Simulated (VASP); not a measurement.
# LiMg (P4/mmm) in VASP: notebook

Runs on LiMg. Level: PBEsol. Tasks: single point.

Everything below comes from runs of VASP 6.6.1. Logs are shortened: lines on timing, memory, paths and dates and some standing lists are left out, and cuts for length are marked.

## Step 1: The cell of the first run

Symmetry: P4/mmm, No. 123, tetragonal system. Conventional cell: a = 3.209 Å, b = 3.209 Å, c = 3.464 Å, α = 90.00°, β = 90.00°, γ = 90.00°. Li (site symmetry 4/mmm) has 8 Mg at 2.85 Å and 4 Li at 3.21 Å as nearest neighbours. Mg (site symmetry 4/mmm) is surrounded by 8 Li at 2.85 Å and 4 Mg at 3.21 Å.

The cell comes from a database or a generator and needn't be the stable form of this composition.

## Step 2: Single point, PBEsol (strain -0.050 along x and y, -0.025 along z, atoms carried along)

The input, INCAR:

```
  ALGO = Normal
  EDIFF = 1E-6
  ENCUT = 520
  GGA = PS
  ISIF = 2
  ISMEAR = 0
  LASPH = True
  LCHARG = False
  LREAL = False
  LWAVE = False
  NBANDS = 10
  NELM = 100
  PREC = Accurate
  SIGMA = 0.15
```

The input, KPOINTS:

```
k-points
0
Gamma
  14 14 14
```

The input, POSCAR:

```
LiMg
1.0
    3.2092757500      0.0000000000      0.0000000000
    0.0000000000      3.2092757500      0.0000000000
    0.0000000000      0.0000000000      3.4637947500
Li Mg
1 1
Direct
    0.0000000000      0.0000000000      0.0000000000
    0.5000000000      0.5000000000      0.5000000000
```

Potentials or basis: VASP PAW PBE potentials, release 64 (Li_sv, Mg).

Run with:

```bash
$ cat potpaw_PBE.64/Li_sv/POTCAR potpaw_PBE.64/Mg/POTCAR > POTCAR
$ mpirun -np 1 vasp_std > vasp.out
```

OUTCAR:

```text
EDIFF = 1E-6
   ENCUT = 520
   GGA = PS
   ISIF = 2
   ISMEAR = 0
   LASPH = True
   LREAL = False
   NELM = 100
   PREC = Accurate

 ion  position               nearest neighbor table
   1  0.000  0.000  0.000-   2 2.85   2 2.85   2 2.85   2 2.85   2 2.85   2 2.85   2 2.85   2 2.85

   2  0.500  0.500  0.500-   1 2.85   1 2.85   1 2.85   1 2.85   1 2.85   1 2.85   1 2.85   1 2.85

  LATTYP: Found a simple tetragonal cell.
 ALAT       =     3.2092757500
 C/A-ratio  =     1.0793073017

  Lattice vectors:

 A1 = (   3.2092757500,   0.0000000000,   0.0000000000)
 A2 = (   0.0000000000,   3.2092757500,   0.0000000000)
 A3 = (   0.0000000000,   0.0000000000,   3.4637947500)

Analysis of symmetry for initial positions (statically):
=====================================================================
 Subroutine PRICEL returns:
 Original cell was already a primitive cell.

 Routine SETGRP: Setting up the symmetry group for a
 simple tetragonal supercell.

 Subroutine GETGRP returns: Found 16 space group operations
 (whereof 16 operations were pure point group operations)
 out of a pool of 16 trial point group operations.

The static configuration has the point symmetry D_4h.

Analysis of symmetry for dynamics (positions and initial velocities):
=====================================================================
 Subroutine PRICEL returns:
 Original cell was already a primitive cell.

 Routine SETGRP: Setting up the symmetry group for a
 simple tetragonal supercell.

 Subroutine GETGRP returns: Found 16 space group operations
 (whereof 16 operations were pure point group operations)
 out of a pool of 16 trial point group operations.

The dynamic configuration has the point symmetry D_4h.

 Subroutine INISYM returns: Found 16 space group operations
 (whereof 16 operations are pure point group operations),
 and found     1 'primitive' translations

----------------------------------------------------------------------------------------

                                     Primitive cell

  volume of cell :      35.6752

  direct lattice vectors                    reciprocal lattice vectors
     3.209275750  0.000000000  0.000000000     0.311596783  0.000000000  0.000000000
     0.000000000  3.209275750  0.000000000     0.000000000  0.311596783  0.000000000
     0.000000000  0.000000000  3.463794750     0.000000000  0.000000000  0.288700709

  length of vectors
     3.209275750  3.209275750  3.463794750     0.311596783  0.311596783  0.288700709

[... 76 lines left out ...]
   LSORBIT =      F    spin-orbit coupling
   LASPH  =      T    aspherical Exc in radial PAW
   ENCUT  =  520.0 eV  38.22 Ry    6.18 a.u.   5.97  5.97  6.44*2*pi/ulx,y,z
   NELM   =    100;   NELMIN=  2; NELMDL= -5     # of ELM steps
   EDIFF  = 0.1E-05   stopping-criterion for ELM
[... 8 lines left out ...]
   TEBEG  =    0.0;   TEEND  =   0.0 temperature during run
   PSTRESS=    0.0 pullay stress
   NELECT =       5.0000    total number of electrons
   NUPDOWN=      -1.0000    fix difference up-down
   EMIN   =  10.00;   EMAX   =-10.00  energy-range for DOS
   EFERMI =   0.00;   METHOD = LEGACY
   ISMEAR =     0;   SIGMA  =   0.15  broadening in eV -4-tet -1-fermi 0-gaus
   EFERMI_NEDOS =   21; number of points for ismear=-14 and -15
   IALGO  =     38    algorithm
   IMIX   =      4    mixing-type and parameters
     AMIX     =   0.40;   BMIX     =  1.00
     AMIX_MAG =   1.60;   BMIX_MAG =  1.00
  volume/ion in A,a.u.               =      17.84       120.37
  Fermi-wavevector in a.u.,A,eV,Ry     =   0.850373  1.606972  9.838837  0.723134
  Thomas-Fermi vector in A             =   1.966340
   LORBIT       =      0    0 simple, 1 ext, 2 COOP (PROOUT), +10 PAW based schemes
   GGA     = PS    functional components
   LHFCALC =     F    Hartree Fock is set to
   AEXX    =    0.0000 exact exchange contribution
   IVDW    =     0    specifies the selected vdW correction
   LEPSILON=     F    determine dielectric tensor
   LRPA    =     F    only Hartree local field effects (RPA)
 non-spin polarized calculation
 Gauss-broadening in eV      SIGMA  =   0.15
  energy-cutoff  :      520.00
  volume of cell :       35.68
 maximum number of plane-waves:       988
 NGX is ok and might be reduce to    24
   NGX = 11   NGY = 11   NGZ = 13

 number of electron       4.9999993 magnetization

 Free energy of the ion-electron system (eV)
  ---------------------------------------------------
  ext. energy  EPLUGINS =         0.00000000
  ---------------------------------------------------
  free energy    TOTEN  =        -3.76517500 eV

  energy without entropy =       -3.75572195  energy(sigma->0) =       -3.76044847

 E-fermi :   2.2847     XC(G=0):  -8.4351

 val. band max:        2.2823626156   @ k =   0.4286   0.2143   0.4286
 cond. band min:       2.2984738050   @ k =   0.3571   0.1429   0.3571
 fundamental gap:      0.0161111894
 Fermi energy:         2.2846974128

 k-point     1 :       0.0000    0.0000    0.0000
  band No.  band energies     occupation
      1     -42.9862      2.00000
      2      -3.5907      2.00000
      3       6.5696      0.00000
      4       7.9279      0.00000
      5       8.5107      0.00000
      6       8.5107      0.00000
      7       8.9730      0.00000
      8      15.6540      0.00000
      9      19.3812      0.00000
     10      19.3887      0.00000
[... 287 lines left out ...]
 k-point    24 :       0.3571    0.2143    0.0000
  band No.  band energies     occupation
      1     -42.9811      2.00000
      2      -1.4210      2.00000
      3       2.2522      1.24065
      4       6.2397      0.00000
      5       8.7987      0.00000
      6       9.8925      0.00000
      7      11.7773      0.00000
      8      12.8422      0.00000
      9      14.8179      0.00000
     10      16.5786      0.00000

 [... further k-points ...]
[... 5 lines left out ...]
  --------------------------------------------------------------------------------------
  -------------------------------------------------------------------------------------
  Total        0.9019384      0.9019384      0.5722958      0.0000000      0.0000000      0.0000000
  in kB       40.5061751     40.5061751     25.7018840      0.0000000      0.0000000      0.0000000
  external PRESSURE =      35.5714114 kB  Pullay stress =       0.0000000 kB

 VOLUME and BASIS-vectors are now :
 -----------------------------------------------------------------------------
  energy-cutoff  :      520.00
  volume of cell :       35.68
      direct lattice vectors                 reciprocal lattice vectors
     3.209275750  0.000000000  0.000000000     0.311596783  0.000000000  0.000000000
     0.000000000  3.209275750  0.000000000     0.000000000  0.311596783  0.000000000
     0.000000000  0.000000000  3.463794750     0.000000000  0.000000000  0.288700709

 POSITION                                       TOTAL-FORCE (eV/Angst)
 -----------------------------------------------------------------------------------
      0.00000      0.00000      0.00000         0.000000      0.000000      0.000000
      1.60464      1.60464      1.73190         0.000000      0.000000      0.000000
 -----------------------------------------------------------------------------------
    total drift:                                0.000000      0.000000      0.000000

  FREE ENERGIE OF THE ION-ELECTRON SYSTEM (eV)
  ---------------------------------------------------
  free  energy   TOTEN  =        -3.7651750029 eV

  energy  without entropy=       -3.7557219451  energy(sigma->0) =       -3.76044847
```

stdout:

```text
POSCAR found type information on POSCAR LiMg
 POSCAR found :  2 types and       2 ions
 scaLAPACK will be used
 -----------------------------------------------------------------------------
|                                                                             |
|                                                                             |
|     You enforced a specific xc type in the INCAR file but a different       |
|     I HOPE YOU KNOW WHAT YOU ARE DOING!                                     |
|                                                                             |
 -----------------------------------------------------------------------------

 LDA part: xc-table for (Slater+PW92), standard interpolation
 POSCAR, INCAR and KPOINTS ok, starting setup
 FFT: planning ... GRIDC
 FFT: planning ... GRID_SOFT
 FFT: planning ... GRID
 WAVECAR not read
 entering main loop
```

Wall time 26 s (1 thread of Intel Xeon Platinum 8375C at 2.90GHz (Ice Lake), shared host); peak memory 0.23 GiB.

What came out:

```yaml
Free_energy: -3.7652 eV
Band_gap_on_the_k_mesh: none (metal or under the smearing width)
```

Caveat: the cutoff is under 1.25 times the usual one of these potentials, so pressure, stress and relaxed cells hold a basis-set (Pulay) error; the PAW data sets were made with another functional, which shifts forces and pressure a little.

## Step 3: Single point, PBEsol (strain +0.000 along x and y, +0.050 along z, atoms carried along)

The input, INCAR:

```
PREC = Accurate
ENCUT = 520
EDIFF = 1E-7
ISMEAR = 0
SIGMA = 0.15
LREAL = False
LASPH = True
NELM = 100
ALGO = Fast
ISIF = 2
LWAVE = False
LCHARG = False
GGA = PS
NBANDS = 10
```

The input, KPOINTS:

```
regular mesh
0
Gamma
  14 14 14
```

The input, POSCAR:

```
LiMg
1.0
    3.3781850000      0.0000000000      0.0000000000
    0.0000000000      3.3781850000      0.0000000000
    0.0000000000      0.0000000000      3.7302405000
Li Mg
1 1
Direct
    0.0000000000      0.0000000000      0.0000000000
    0.5000000000      0.5000000000      0.5000000000
```

Potentials or basis: VASP PAW PBE potentials, release 64 (Li_sv, Mg).

Run with:

```bash
$ cat potpaw_PBE.64/Li_sv/POTCAR potpaw_PBE.64/Mg/POTCAR > POTCAR
$ mpirun -np 1 vasp_std > vasp.out
```

It took 81 s on 1 thread of Intel Xeon Platinum 8375C at 2.90GHz (Ice Lake), shared host; peak memory 0.25 GiB.

It converged, with:

```
Free energy            : -3.7937 eV
Band gap on the k mesh : none (metal or under the smearing width)
```

Levels at points of the mesh, in eV from the Fermi level:
| k point | band 1 | band 2 | band 3 | band 4 | band 5 | band 6 | band 7 |
| --- | --- | --- | --- | --- | --- | --- | --- |
| (0.00, 0.00, 0.00) | -45.58 | -5.41 | 3.46 | 5.06 | 5.67 | 5.67 | 6.33 |
| (0.50, 0.00, 0.00) | -45.58 | -3.01 | -1.81 | 6.08 | 6.98 | 7.58 | 8.12 |
| (0.50, 0.50, 0.00) | -45.58 | -0.21 | -0.21 | 0.77 | 2.33 | 8.78 | 9.77 |
| (0.00, 0.00, 0.50) | -45.58 | -3.67 | -2.15 | 7.70 | 7.70 | 8.15 | 8.62 |
| (0.50, 0.00, 0.50) | -45.58 | -0.74 | -0.58 | -0.07 | 1.97 | 10.15 | 11.38 |
| (0.50, 0.50, 0.50) | -45.58 | 2.30 | 2.30 | 2.36 | 2.38 | 2.38 | 2.83 |

Caveat: the cutoff is under 1.25 times the usual one of these potentials, so pressure, stress and relaxed cells hold a basis-set (Pulay) error; the PAW data sets were made with another functional, which shifts forces and pressure a little.
